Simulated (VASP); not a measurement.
# CdAg (Pm-3m) in VASP: settings compared, part 2 of 2

VASP 6.6.1. Earlier steps stand in the parts before.

### 4 Relaxation of cell and atoms, r2SCAN+D4

This run uses another cell than the first one, of 18.46 Å³/atom.

Input file POSCAR:

```
CdAg
1.0
    3.3300000000      0.0000000000      0.0000000000
    0.0000000000      3.3300000000      0.0000000000
    0.0000000000      0.0000000000      3.3300000000
Cd Ag
1 1
Direct
    0.5000000000      0.5000000000      0.5000000000
    0.0000000000      0.0000000000      0.0000000000
```

Input file INCAR.step1:

```
SYSTEM = CdAg
PREC     = Accurate       ! precision mode
ENCUT    = 600            ! plane-wave cutoff, eV
ISMEAR   = 1              ! smearing method
SIGMA    = 0.1            ! smearing width, eV
LREAL    = .False.        ! projectors in reciprocal space
LASPH    = .True.         ! aspherical terms in the spheres
NELM     = 100            ! most SCF steps
GGA      = PE             ! functional
ALGO     = Normal         ! electronic algorithm
EDIFF    = 1E-4           ! SCF threshold, eV
LWAVE    = .True.         ! write WAVECAR
LCHARG   = .False.        ! write CHGCAR
```

Input file INCAR.step2:

```
SYSTEM = CdAg
PREC     = Accurate       ! precision mode
ENCUT    = 600            ! plane-wave cutoff, eV
EDIFF    = 1E-7           ! SCF threshold, eV
ISMEAR   = 1              ! smearing method
SIGMA    = 0.1            ! smearing width, eV
LREAL    = .False.        ! projectors in reciprocal space
LASPH    = .True.         ! aspherical terms in the spheres
NELM     = 100            ! most SCF steps
ALGO     = Normal         ! electronic algorithm
ISIF     = 3              ! what is computed and relaxed
LWAVE    = .False.        ! write WAVECAR
LCHARG   = .False.        ! write CHGCAR
METAGGA  = R2SCAN         ! meta-GGA
LMIXTAU  = .True.       
IVDW     = 13             ! dispersion correction
VDW_S6   = 1.0          
VDW_S8   = 0.6018749    
VDW_A1   = 0.51559235   
VDW_A2   = 5.77342911   
IBRION   = 2              ! ionic algorithm
NSW      = 60             ! ionic steps
EDIFFG   = -0.01          ! ionic threshold
ISTART   = 1
```

Input file KPOINTS:

```
regular mesh
0
Gamma
  7 7 7
  0 0 0
```

Potentials or basis: VASP PAW PBE potentials, release 64 (Cd, Ag).

Started as:

```sh
$ cat potpaw_PBE.64/Cd/POTCAR potpaw_PBE.64/Ag/POTCAR > POTCAR
$ cp INCAR.step1 INCAR
$ mpirun -np 1 vasp_std > vasp.out
$ cp INCAR.step2 INCAR
$ mpirun -np 1 vasp_std > vasp.out
```

OUTCAR:

```text
SYSTEM = CdAg
   PREC = Accurate
   ENCUT = 600
   EDIFF = 1E-7
   ISMEAR = 1
   LREAL = .False.
   LASPH = .True.
   NELM = 100
   ISIF = 3
   METAGGA = R2SCAN
   IVDW = 13
   IBRION = 2
   NSW = 60
   EDIFFG = -0.01
   ISTART = 1

 ion  position               nearest neighbor table
   1  0.500  0.500  0.500-   2 2.88   2 2.88   2 2.88   2 2.88   2 2.88   2 2.88   2 2.88   2 2.88

   2  0.000  0.000  0.000-   1 2.88   1 2.88   1 2.88   1 2.88   1 2.88   1 2.88   1 2.88   1 2.88

  LATTYP: Found a simple cubic cell.
 ALAT       =     3.3300000000

  Lattice vectors:

 A1 = (   3.3300000000,   0.0000000000,   0.0000000000)
 A2 = (   0.0000000000,   3.3300000000,   0.0000000000)
 A3 = (   0.0000000000,   0.0000000000,   3.3300000000)

Analysis of symmetry for initial positions (statically):
=====================================================================
 Subroutine PRICEL returns:
 Original cell was already a primitive cell.

 Routine SETGRP: Setting up the symmetry group for a
 simple cubic supercell.

 Subroutine GETGRP returns: Found 48 space group operations
 (whereof 48 operations were pure point group operations)
 out of a pool of 48 trial point group operations.

The static configuration has the point symmetry O_h .

Analysis of symmetry for dynamics (positions and initial velocities):
=====================================================================
 Subroutine PRICEL returns:
 Original cell was already a primitive cell.

 Routine SETGRP: Setting up the symmetry group for a
 simple cubic supercell.

 Subroutine GETGRP returns: Found 48 space group operations
 (whereof 48 operations were pure point group operations)
 out of a pool of 48 trial point group operations.

The dynamic configuration has the point symmetry O_h .

 Subroutine INISYM returns: Found 48 space group operations
 (whereof 48 operations are pure point group operations),
 and found     1 'primitive' translations

----------------------------------------------------------------------------------------

                                     Primitive cell

  volume of cell :      36.9260

  direct lattice vectors                    reciprocal lattice vectors
     3.330000000  0.000000000  0.000000000     0.300300300  0.000000000  0.000000000
     0.000000000  3.330000000  0.000000000     0.000000000  0.300300300  0.000000000
     0.000000000  0.000000000  3.330000000     0.000000000  0.000000000  0.300300300

  length of vectors
     3.330000000  3.330000000  3.330000000     0.300300300  0.300300300  0.300300300

  position of ions in fractional coordinates (direct lattice)
     0.500000000  0.500000000  0.500000000
     0.000000000  0.000000000  0.000000000

  ion indices of the primitive-cell ions
   primitive index   ion index
                 1           1
                 2           2

----------------------------------------------------------------------------------------
[... 110 lines left out ...]
  ---------------------------------------------------
  ext. energy  EPLUGINS =         0.00000000
  ---------------------------------------------------
  free energy    TOTEN  =       -41.58288221 eV

  energy without entropy =      -41.58065145  energy(sigma->0) =      -41.58213862

------------------------ aborting loop because EDIFF is reached ----------------------------------------

  DFT-D4 for vdW energy calculation

  Edisp (eV):   -0.34512

  FORCE on cell =-STRESS in cart. coord.  units (eV):
  Direction    XX          YY          ZZ          XY          YZ          ZX
  --------------------------------------------------------------------------------------
  -------------------------------------------------------------------------------------
  Total       0.03166     0.03166     0.03166     0.00000     0.00000     0.00000
  in kB       1.37384     1.37384     1.37384     0.00000     0.00000     0.00000
  external pressure =        1.37 kB  Pullay stress =        0.00 kB

 VOLUME and BASIS-vectors are now :
 -----------------------------------------------------------------------------
  energy-cutoff  :      600.00
  volume of cell :       36.93
      direct lattice vectors                 reciprocal lattice vectors
     3.330000000  0.000000000  0.000000000     0.300300300  0.000000000  0.000000000
     0.000000000  3.330000000  0.000000000     0.000000000  0.300300300  0.000000000
     0.000000000  0.000000000  3.330000000     0.000000000  0.000000000  0.300300300

 POSITION                                       TOTAL-FORCE (eV/Angst)
 -----------------------------------------------------------------------------------
      1.66500      1.66500      1.66500         0.000000      0.000000      0.000000
      0.00000      0.00000      0.00000         0.000000      0.000000      0.000000
 -----------------------------------------------------------------------------------
    total drift:                                0.000000      0.000000      0.000000

  FREE ENERGIE OF THE ION-ELECTRON SYSTEM (eV)
  ---------------------------------------------------
  free  energy   TOTEN  =       -41.9280003785 eV

  energy  without entropy=      -41.9257696249  energy(sigma->0) =      -41.92725679

--------------------------------------- Ionic step        2  -------------------------------------------

 number of electron      22.9999996 magnetization

 Free energy of the ion-electron system (eV)
  ---------------------------------------------------
  ext. energy  EPLUGINS =         0.00000000
  ---------------------------------------------------
  free energy    TOTEN  =       -41.58360231 eV

  energy without entropy =      -41.58136564  energy(sigma->0) =      -41.58285675

 E-fermi :   5.9059     XC(G=0): -12.6637

 val. band max:        5.9031815986   @ k =   0.4286   0.2857   0.2857
 cond. band min:       6.2565153653   @ k =   0.2857   0.1429   0.0000
 fundamental gap:      0.3533337666
 Fermi energy:         5.9059454228

 k-point     1 :       0.0000    0.0000    0.0000
  band No.  band energies     occupation
      1      -4.1294      2.00000
      2      -4.1294      2.00000
      3      -3.4012      2.00000
      4      -3.4012      2.00000
      5      -3.4012      2.00000
      6      -3.2878      2.00000
      7       0.2662      2.00000
      8       0.2662      2.00000
      9       1.1797      2.00000
     10       1.1797      2.00000
     11       1.1797      2.00000
     12      11.1590      0.00000
     13      11.1590      0.00000
     14      11.1590      0.00000
[... 329 lines left out ...]
      2      -3.8675      2.00000
      3      -3.8675      2.00000
      4      -3.0701      2.00000
      5      -3.0701      2.00000
      6      -0.3036      2.00000
      7      -0.1847      2.00000
      8      -0.1847      2.00000
      9       1.3754      2.00000
     10       1.3754      2.00000
     11       6.9356     -0.00000
     12       8.8274      0.00000
     13       9.1418      0.00000
     14       9.1418      0.00000
     15      10.9805      0.00000

------------------------ aborting loop because EDIFF is reached ----------------------------------------

  DFT-D4 for vdW energy calculation

  Edisp (eV):   -0.34441

  FORCE on cell =-STRESS in cart. coord.  units (eV):
  Direction    XX          YY          ZZ          XY          YZ          ZX
  --------------------------------------------------------------------------------------
  -------------------------------------------------------------------------------------
  Total      -0.01839    -0.01839    -0.01839     0.00000     0.00000    -0.00000
  in kB      -0.79631    -0.79631    -0.79631     0.00000     0.00000    -0.00000
  external pressure =       -0.80 kB  Pullay stress =        0.00 kB

 VOLUME and BASIS-vectors are now :
 -----------------------------------------------------------------------------
  energy-cutoff  :      600.00
  volume of cell :       37.01
      direct lattice vectors                 reciprocal lattice vectors
     3.332543333 -0.000000000  0.000000000     0.300071117 -0.000000000  0.000000000
     0.000000000  3.332543333 -0.000000000     0.000000000  0.300071117 -0.000000000
    -0.000000000  0.000000000  3.332543333    -0.000000000  0.000000000  0.300071117

 POSITION                                       TOTAL-FORCE (eV/Angst)
 -----------------------------------------------------------------------------------
      1.66627      1.66627      1.66627         0.000000      0.000000     -0.000000
      0.00000      0.00000      0.00000        -0.000000     -0.000000      0.000000
 -----------------------------------------------------------------------------------
    total drift:                                0.000000      0.000000      0.000000

  FREE ENERGIE OF THE ION-ELECTRON SYSTEM (eV)
  ---------------------------------------------------
  free  energy   TOTEN  =       -41.9280106969 eV

  energy  without entropy=      -41.9257740324  energy(sigma->0) =      -41.92726514

 reached required accuracy - stopping structural energy minimisation
```

Run time: 3.1 min. Hardware: 1 thread of Intel Xeon 8259CL, shared host; peak memory 0.18 GiB.

Results:

```
Free energy                           : -41.9280 eV
Relaxed volume                        : 18.51 Å³/atom
Relaxed cell                          : a = 3.333 Å, b = 3.333 Å, c = 3.333 Å, α = 90.00°, β = 90.00°, γ = 90.00°
Space group after relaxing (to 0.1 Å) : Pm-3m (No. 221)
Energy gained by relaxing             : 0.0 meV/atom
Ionic steps                           : 2
Pressure after relaxing               : -0.1 GPa
Band gap on the k mesh                : zero (an odd number of electrons rules out a gap without spin polarisation)
Dispersion energy per atom            : -0.172 eV
```

Final structure:
```
Cd Ag
1.0
     3.33254    0.00000    0.00000
     0.00000    3.33254    0.00000
     0.00000    0.00000    3.33254
Cd Ag
1 1
Direct
  0.50000 0.50000 0.50000
  0.00000 0.00000 0.00000
```

Caveat: the PAW data sets were made with another functional, which shifts forces and pressure a little.

### 5 The runs side by side

| task | level | cell | k mesh | cutoff (eV) | gap on the mesh (eV) | pressure (GPa) |
| --- | --- | --- | --- | --- | --- | --- |
| single point | r2SCAN+D4 | a = 3.326 Å, 2 atoms | 7 × 7 × 7 | 520 | none | 0.5 |
| single point | PBEsol+D4 | a = 3.326 Å, 2 atoms | 9 × 9 × 9 | 520 | none | -3.4 |
| relaxation of cell and atoms | r2SCAN+D4 | relaxed from a = 3.330 Å, 2 atoms | 7 × 7 × 7 | 600 | none | -0.1 |

Alike in all rows: potentials or basis VASP PAW PBE potentials, release 64 (Cd, Ag); no spin polarisation; smearing methfessel-paxton 0.1 eV.

Caveats: the PAW data sets were made with another functional, which shifts forces and pressure a little (at least some runs); the pressure is far from zero, so the cell isn’t at rest at this level (at least some runs); the potentials were made for another functional, which shifts forces and pressure (at least some runs).

Absolute energies hang on the potentials; compare differences alone.
